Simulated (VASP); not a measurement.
# Rb3NaH4 (P1) in VASP: notebook

Rb3NaH4 is run at these levels: PBEsol; tasks: single point.

Everything below comes from runs of VASP 6.6.1. Logs are shortened: lines on timing, memory, paths and dates and some standing lists are left out, and cuts for length are marked.

### Step 1. The cell of the first run

The typed cell holds 16 atoms: a = 8.531 Å, b = 8.531 Å, c = 8.531 Å, α = 60.00°, β = 60.00°, γ = 60.00°.

### Step 2. Single point, PBEsol (dynamics (nvt nose hoover) at 2600 K, volume x 1.1, from the last frame before)

Contents of INCAR:

```
SYSTEM = Rb3NaH4
PREC = Accurate
ENCUT = 520
EDIFF = 1E-6
ISMEAR = -1
SIGMA = 0.2241
LREAL = Auto
LASPH = .True.
NELM = 100
ALGO = Normal
ISIF = 2
LWAVE = .False.
LCHARG = .True.
GGA = PS
LELF = .True.
LVHAR = .True.
NBANDS = 52
```

Contents of KPOINTS:

```
Automatic mesh
0
Gamma
  2 2 2
  0.5 0.5 0.5
```

Contents of POSCAR:

```
Rb3NaH4
1.0
   -6.0326769954      6.0326769954      0.0000000000
    0.0000000000      6.0326769954     -6.0326769954
   -6.0326769954      0.0000000000     -6.0326769954
Rb Na H
6 2 8
Direct
    0.7596649884      0.2445082840      0.2536481733
    0.2390741293      0.7524722447      0.7540420287
    0.7504608656      0.7441339895      0.2527952352
    0.2538055661      0.2503941453      0.7478159370
    0.2510946635      0.7564424556      0.2382855905
    0.7454029950      0.2540198159      0.7555414459
    0.7367845988      0.7343256573      0.7548906569
    0.2578354520      0.2566548816      0.2355415351
    0.4934221577      0.0106078114      0.0172499705
    0.0969915181      0.4518620012      0.4894774745
    0.5154529245      0.4739406738      0.0256345566
   -0.0123279433      0.0902850427      0.4700138101
    0.0530919358      0.4969270694      0.0230740847
    0.5397004518     -0.0519446840      0.5607736835
    0.4764657551      0.5641147376      0.4838129080
    0.0020258005      0.0028073772     -0.0322984307
```

Potentials or basis: VASP PAW PBE potentials, release 64 (Rb_sv, Na_pv, H).

On the command line:

```
cat potpaw_PBE.64/Rb_sv/POTCAR potpaw_PBE.64/Na_pv/POTCAR potpaw_PBE.64/H/POTCAR > POTCAR
mpirun -np 1 vasp_std > vasp.out
```

OUTCAR:

```text
SYSTEM = Rb3NaH4
   PREC = Accurate
   ENCUT = 520
   EDIFF = 1E-6
   ISMEAR = -1
   LREAL = Auto
   LASPH = .True.
   NELM = 100
   ISIF = 2
   GGA = PS

 ion  position               nearest neighbor table
   1  0.760  0.245  0.254-  12 2.74  11 2.85  14 3.16  16 3.19  13 3.32  15 3.34   5 4.18   3 4.22
                             7 4.22   8 4.23   6 4.26   4 4.27   4 4.27   6 4.27   3 4.31   5 4.35
   2  0.239  0.752  0.754-  13 2.71  15 2.79  16 2.80  14 3.06  12 3.29  11 3.31   8 4.17   7 4.17
                             5 4.20   3 4.21   6 4.25   4 4.25   4 4.29   6 4.29   3 4.32   5 4.33
   3  0.750  0.744  0.253-  15 2.77  13 2.93   9 2.98  16 3.09  14 3.14   7 4.19   2 4.21   1 4.22
                             6 4.24   8 4.25   5 4.26   5 4.27   8 4.29   6 4.30   1 4.31   2 4.32
   4  0.254  0.250  0.748-  10 2.54  14 3.01  16 3.02   9 3.08  13 3.19  15 3.26   5 4.20   8 4.21
                             6 4.24   2 4.25   1 4.27   1 4.27   7 4.27   7 4.28   2 4.29   6 4.29
   5  0.251  0.756  0.238-  10 2.85  15 2.87   9 3.00  11 3.01  16 3.14   7 4.14   1 4.18   4 4.20
                             2 4.20   8 4.25   3 4.26   3 4.27   8 4.28   4 4.33   2 4.33   1 4.35
   6  0.745  0.254  0.756-  12 2.76  16 2.84  11 2.97   9 2.99  15 3.28   7 4.06   8 4.13   3 4.24
                             4 4.24   2 4.25   1 4.26   1 4.27   2 4.29   4 4.29   3 4.30
   7  0.737  0.734  0.755-   6 4.06   5 4.14   2 4.17   3 4.19   1 4.22   4 4.27   4 4.28
   8  0.258  0.257  0.236-   6 4.13   2 4.17   4 4.21   1 4.23   3 4.25   5 4.25   5 4.28   3 4.29

   9  0.493  0.011  0.017-   3 2.98   6 2.99   5 3.00   4 3.08
  10  0.097  0.452  0.489-   4 2.54   5 2.85
  11  0.515  0.474  0.026-   1 2.85   6 2.97   5 3.01   2 3.31
  12  0.988  0.090  0.470-   1 2.74   6 2.76   2 3.29
  13  0.053  0.497  0.023-   2 2.71   3 2.93   4 3.19   1 3.32
  14  0.540  0.948  0.561-   4 3.01   2 3.06   3 3.14   1 3.16
  15  0.476  0.564  0.484-   3 2.77   2 2.79   5 2.87   4 3.26   6 3.28   1 3.34
  16  0.002  0.003  0.968-   2 2.80   6 2.84   4 3.02   3 3.09   5 3.14   1 3.19

  LATTYP: Found a face centered cubic cell.
 ALAT       =    12.0653539908

  Lattice vectors:

 A1 = (  -6.0326769954,   6.0326769954,   0.0000000000)
 A2 = (   0.0000000000,   6.0326769954,  -6.0326769954)
 A3 = (  -6.0326769954,   0.0000000000,  -6.0326769954)

Analysis of symmetry for initial positions (statically):
=====================================================================
 Subroutine PRICEL returns:
 Original cell was already a primitive cell.

 Routine SETGRP: Setting up the symmetry group for a
 face centered cubic supercell.

 Subroutine GETGRP returns: Found  1 space group operations
 (whereof  1 operations were pure point group operations)
 out of a pool of 48 trial point group operations.

The static configuration has the point symmetry C_1 .

Analysis of symmetry for dynamics (positions and initial velocities):
=====================================================================
 Subroutine PRICEL returns:
 Original cell was already a primitive cell.

 Routine SETGRP: Setting up the symmetry group for a
 face centered cubic supercell.

 Subroutine GETGRP returns: Found  1 space group operations
 (whereof  1 operations were pure point group operations)
 out of a pool of 48 trial point group operations.

The dynamic configuration has the point symmetry C_1 .

 Subroutine INISYM returns: Found  1 space group operations
 (whereof  1 operations are pure point group operations),
 and found     1 'primitive' translations

----------------------------------------------------------------------------------------

                                     Primitive cell

  volume of cell :     439.0967

  direct lattice vectors                    reciprocal lattice vectors
    -6.032676995  6.032676995  0.000000000    -0.082881945  0.082881945  0.082881945
     0.000000000  6.032676995 -6.032676995     0.082881945  0.082881945 -0.082881945
    -6.032676995  0.000000000 -6.032676995    -0.082881945 -0.082881945 -0.082881945

  length of vectors
     8.531493624  8.531493624  8.531493624     0.143555739  0.143555739  0.143555739

  position of ions in fractional coordinates (direct lattice)
     0.759664988  0.244508284  0.253648173
     0.239074129  0.752472245  0.754042029
     0.750460866  0.744133989  0.252795235
     0.253805566  0.250394145  0.747815937
     0.251094663  0.756442456  0.238285590
     0.745402995  0.254019816  0.755541446
[... 8 lines left out ...]
     0.476465755  0.564114738  0.483812908
     0.002025801  0.002807377  0.967701569

  ion indices of the primitive-cell ions
   primitive index   ion index
                 1           1
                 2           2
                 3           3
                 4           4
                 5           5
                 6           6
[... 8 lines left out ...]
                15          15
                16          16

----------------------------------------------------------------------------------------

 KPOINTS: Automatic mesh

Automatic generation of k-mesh.
 Grid dimensions read from file:
 generate k-points for:    2    2    2

 Generating k-lattice:

  Cartesian coordinates                     Fractional coordinates (reciprocal lattice)
    -0.041440972  0.041440972  0.041440972     0.500000000  0.000000000  0.000000000
     0.041440972  0.041440972 -0.041440972     0.000000000  0.500000000  0.000000000
    -0.041440972 -0.041440972 -0.041440972     0.000000000  0.000000000  0.500000000

  Length of vectors
     0.071777869  0.071777869  0.071777869

  Shift w.r.t. Gamma in fractional coordinates (k-lattice)
     0.500000000  0.500000000  0.500000000

 Subroutine IBZKPT returns following result:
 ===========================================

 Found     16 irreducible k-points:

 Following reciprocal coordinates:
            Coordinates               Weight
  0.250000  0.250000  0.250000      2.000000
  0.250000  0.000000  0.000000      2.000000
  0.000000  0.000000 -0.250000      2.000000
  0.000000  0.250000  0.000000      2.000000
 -0.250000  0.250000  0.250000      2.000000
  0.250000 -0.250000  0.250000      2.000000
[... 8 lines left out ...]
  0.000000  0.250000  0.500000      2.000000
  0.500000  0.250000  0.000000      2.000000
   k-points           NKPTS =     16   k-points in BZ     NKDIM =     16   number of bands    NBANDS=     52
   number of dos      NEDOS =    301   number of ions     NIONS =     16
   total plane-waves  NPLWV = 262144
   dimension x,y,z NGX =    64 NGY =   64 NGZ =   64
   dimension x,y,z NGXF=   128 NGYF=  128 NGZF=  128
   ions per type =               6   2   8
   NGX,Y,Z   is equivalent  to a cutoff of  12.47, 12.47, 12.47 a.u.
   NGXF,Y,Z  is equivalent  to a cutoff of  24.94, 24.94, 24.94 a.u.
 SYSTEM =  Rb3NaH4
   PREC   = accura    normal or accurate (medium, high low for compatibility)
   ISTART =      0    job   : 0-new  1-cont  2-samecut
   ICHARG =      2    charge: 1-file 2-atom 10-const
   ISPIN  =      1    spin polarized calculation?
   LNONCOLLINEAR =      F non collinear calculations
   LSORBIT =      F    spin-orbit coupling
   LASPH  =      T    aspherical Exc in radial PAW
   ENCUT  =  520.0 eV  38.22 Ry    6.18 a.u.  15.86 15.86 15.86*2*pi/ulx,y,z
   NELM   =    100;   NELMIN=  2; NELMDL= -5     # of ELM steps
   EDIFF  = 0.1E-05   stopping-criterion for ELM
   LREAL  =      T    real-space projection
   EDIFFG = 0.1E-04   stopping-criterion for IOM
   NSW    =      0    number of steps for IOM
   IBRION =     -1    ionic relax: 0-MD 1-quasi-New 2-CG
   NFREE  =      0    steps in history (QN), initial steepest desc. (CG)
   ISIF   =      2    stress and relaxation
   ISYM   =      2    0-nonsym 1-usesym 2-fastsym
   POTIM  = 0.5000    time-step for ionic-motion
   TEBEG  =    0.0;   TEEND  =   0.0 temperature during run
   PSTRESS=    0.0 pullay stress
   NELECT =      76.0000    total number of electrons
   NUPDOWN=      -1.0000    fix difference up-down
   EMIN   =  10.00;   EMAX   =-10.00  energy-range for DOS
   EFERMI =   0.00;   METHOD = LEGACY
   ISMEAR =    -1;   SIGMA  =   0.22  broadening in eV -4-tet -1-fermi 0-gaus
   EFERMI_NEDOS =   21; number of points for ismear=-14 and -15
   IALGO  =     38    algorithm
   IMIX   =      4    mixing-type and parameters
     AMIX     =   0.40;   BMIX     =  1.00
     AMIX_MAG =   1.60;   BMIX_MAG =  1.00
  volume/ion in A,a.u.               =      27.44       185.20
  Fermi-wavevector in a.u.,A,eV,Ry     =   0.912345  1.724083 11.325138  0.832374
  Thomas-Fermi vector in A             =   2.036730
   LORBIT       =      0    0 simple, 1 ext, 2 COOP (PROOUT), +10 PAW based schemes
   GGA     = PS    functional components
   LHFCALC =     F    Hartree Fock is set to
   AEXX    =    0.0000 exact exchange contribution
   IVDW    =     0    specifies the selected vdW correction
   LEPSILON=     F    determine dielectric tensor
   LRPA    =     F    only Hartree local field effects (RPA)
 non-spin polarized calculation
  energy-cutoff  :      520.00
  volume of cell :      439.10
 maximum number of plane-waves:     11841
   NGX = 31   NGY = 31   NGZ = 31

 number of electron      75.9999998 magnetization

 Free energy of the ion-electron system (eV)
  ---------------------------------------------------
  ext. energy  EPLUGINS =         0.00000000
  ---------------------------------------------------
  free energy    TOTEN  =       -36.43314697 eV

  energy without entropy =      -36.39565202  energy(sigma->0) =      -36.41439949

 E-fermi :  -0.1853     XC(G=0):  -6.8478

 val. band max:       -1.4316311721   @ k =   0.2500   0.2500   0.2500
 cond. band min:       0.6832916966   @ k =   0.2500   0.0000   0.0000
 fundamental gap:      2.1149228688
 Fermi energy:        -0.1852577072

 k-point     1 :       0.2500    0.2500    0.2500
  band No.  band energies     occupation
      1     -27.6098      2.00000
      2     -27.4943      2.00000
      3     -27.4284      2.00000
      4     -27.3882      2.00000
      5     -27.3614      2.00000
      6     -27.2565      2.00000
[... 42 lines left out ...]
     49       4.0114      0.00000
     50       4.2292      0.00000
[... 793 lines left out ...]
     49       3.8124      0.00000
     50       3.8873      0.00000
 [bands above 50 left out]

------------------------ aborting loop because EDIFF is reached ----------------------------------------

  FORCE on cell =-STRESS in cart. coord.  units (eV):
  Direction    XX          YY          ZZ          XY          YZ          ZX
  --------------------------------------------------------------------------------------
  -------------------------------------------------------------------------------------
  Total       -2.3664160     -3.4422383     -3.7076244      0.2330985      0.0021476      0.4638733
  in kB       -8.6345848    -12.5600481    -13.5283896      0.8505305      0.0078360      1.6925820
  external PRESSURE =     -11.5743408 kB  Pullay stress =       0.0000000 kB

 VOLUME and BASIS-vectors are now :
 -----------------------------------------------------------------------------
  energy-cutoff  :      520.00
  volume of cell :      439.10
      direct lattice vectors                 reciprocal lattice vectors
    -6.032676995  6.032676995  0.000000000    -0.082881945  0.082881945  0.082881945
     0.000000000  6.032676995 -6.032676995     0.082881945  0.082881945 -0.082881945
    -6.032676995  0.000000000 -6.032676995    -0.082881945 -0.082881945 -0.082881945

 POSITION                                       TOTAL-FORCE (eV/Angst)
 -----------------------------------------------------------------------------------
     -6.11299      6.05785     -3.00522         0.013877     -0.012935     -0.054033
     -5.99115      5.98168     -9.08831         0.021199      0.231396     -0.016064
     -6.05232      9.01641     -6.01415        -0.050634      0.110191     -0.010153
     -6.04246      3.04167     -6.02188        -0.391554      0.008787     -0.004024
     -2.95227      6.07815     -6.00087        -0.017026      0.051762     -0.004390
     -9.05471      6.02919     -6.09036         0.052417      0.028055      0.015164
[... 8 lines left out ...]
     -5.79305      6.27749     -6.32181        -0.158323     -0.154224      0.212485
     -5.85005      0.02916     -5.85477        -0.168182     -0.012437     -0.258710
 -----------------------------------------------------------------------------------
    total drift:                               -0.000615      0.000316      0.000342

  FREE ENERGIE OF THE ION-ELECTRON SYSTEM (eV)
  ---------------------------------------------------
  free  energy   TOTEN  =       -36.4331469681 eV

  energy  without entropy=      -36.3956520214  energy(sigma->0) =      -36.41439949
```

It took 4.9 min on 1 thread of Intel Xeon 6975P-C (Granite Rapids), shared host; peak memory 0.66 GiB.

Results:

```
Free energy            : -36.4331 eV
Pressure               : -1.2 GPa
Largest force          : 0.544 eV/Å
Band gap on the k mesh : 2.11 eV, indirect (the least direct gap lies 0.9 meV higher)
```

Forces on the atoms (eV/Å):
```
Rb   0.014 -0.013 -0.054
Rb   0.021  0.231 -0.016
Rb  -0.051  0.110 -0.010
Rb  -0.392  0.009 -0.004
Rb  -0.017  0.052 -0.004
Rb   0.052  0.028  0.015
Na   0.257 -0.117 -0.143
Na   0.255 -0.099 -0.154
H   -0.026  0.020 -0.013
H    0.522 -0.110 -0.106
H    0.088  0.214  0.030
H   -0.221  0.017  0.285
H    0.077 -0.273  0.107
H   -0.253  0.097  0.113
H   -0.158 -0.154  0.212
H   -0.168 -0.012 -0.259
```

Levels at points of the mesh, in eV from the valence-band top:
```tsv
k point	band 35	band 36	band 37	band 38	band 39	band 40	band 41	band 42
(0.25, 0.25, 0.25)	-0.47	-0.28	-0.15	0.00	2.12	3.31	3.38	3.54
```

Caveat: the PAW data sets were made with another functional, which shifts forces and pressure a little. A k mesh can miss the band edges.

(Continued in part 2 of 2.)
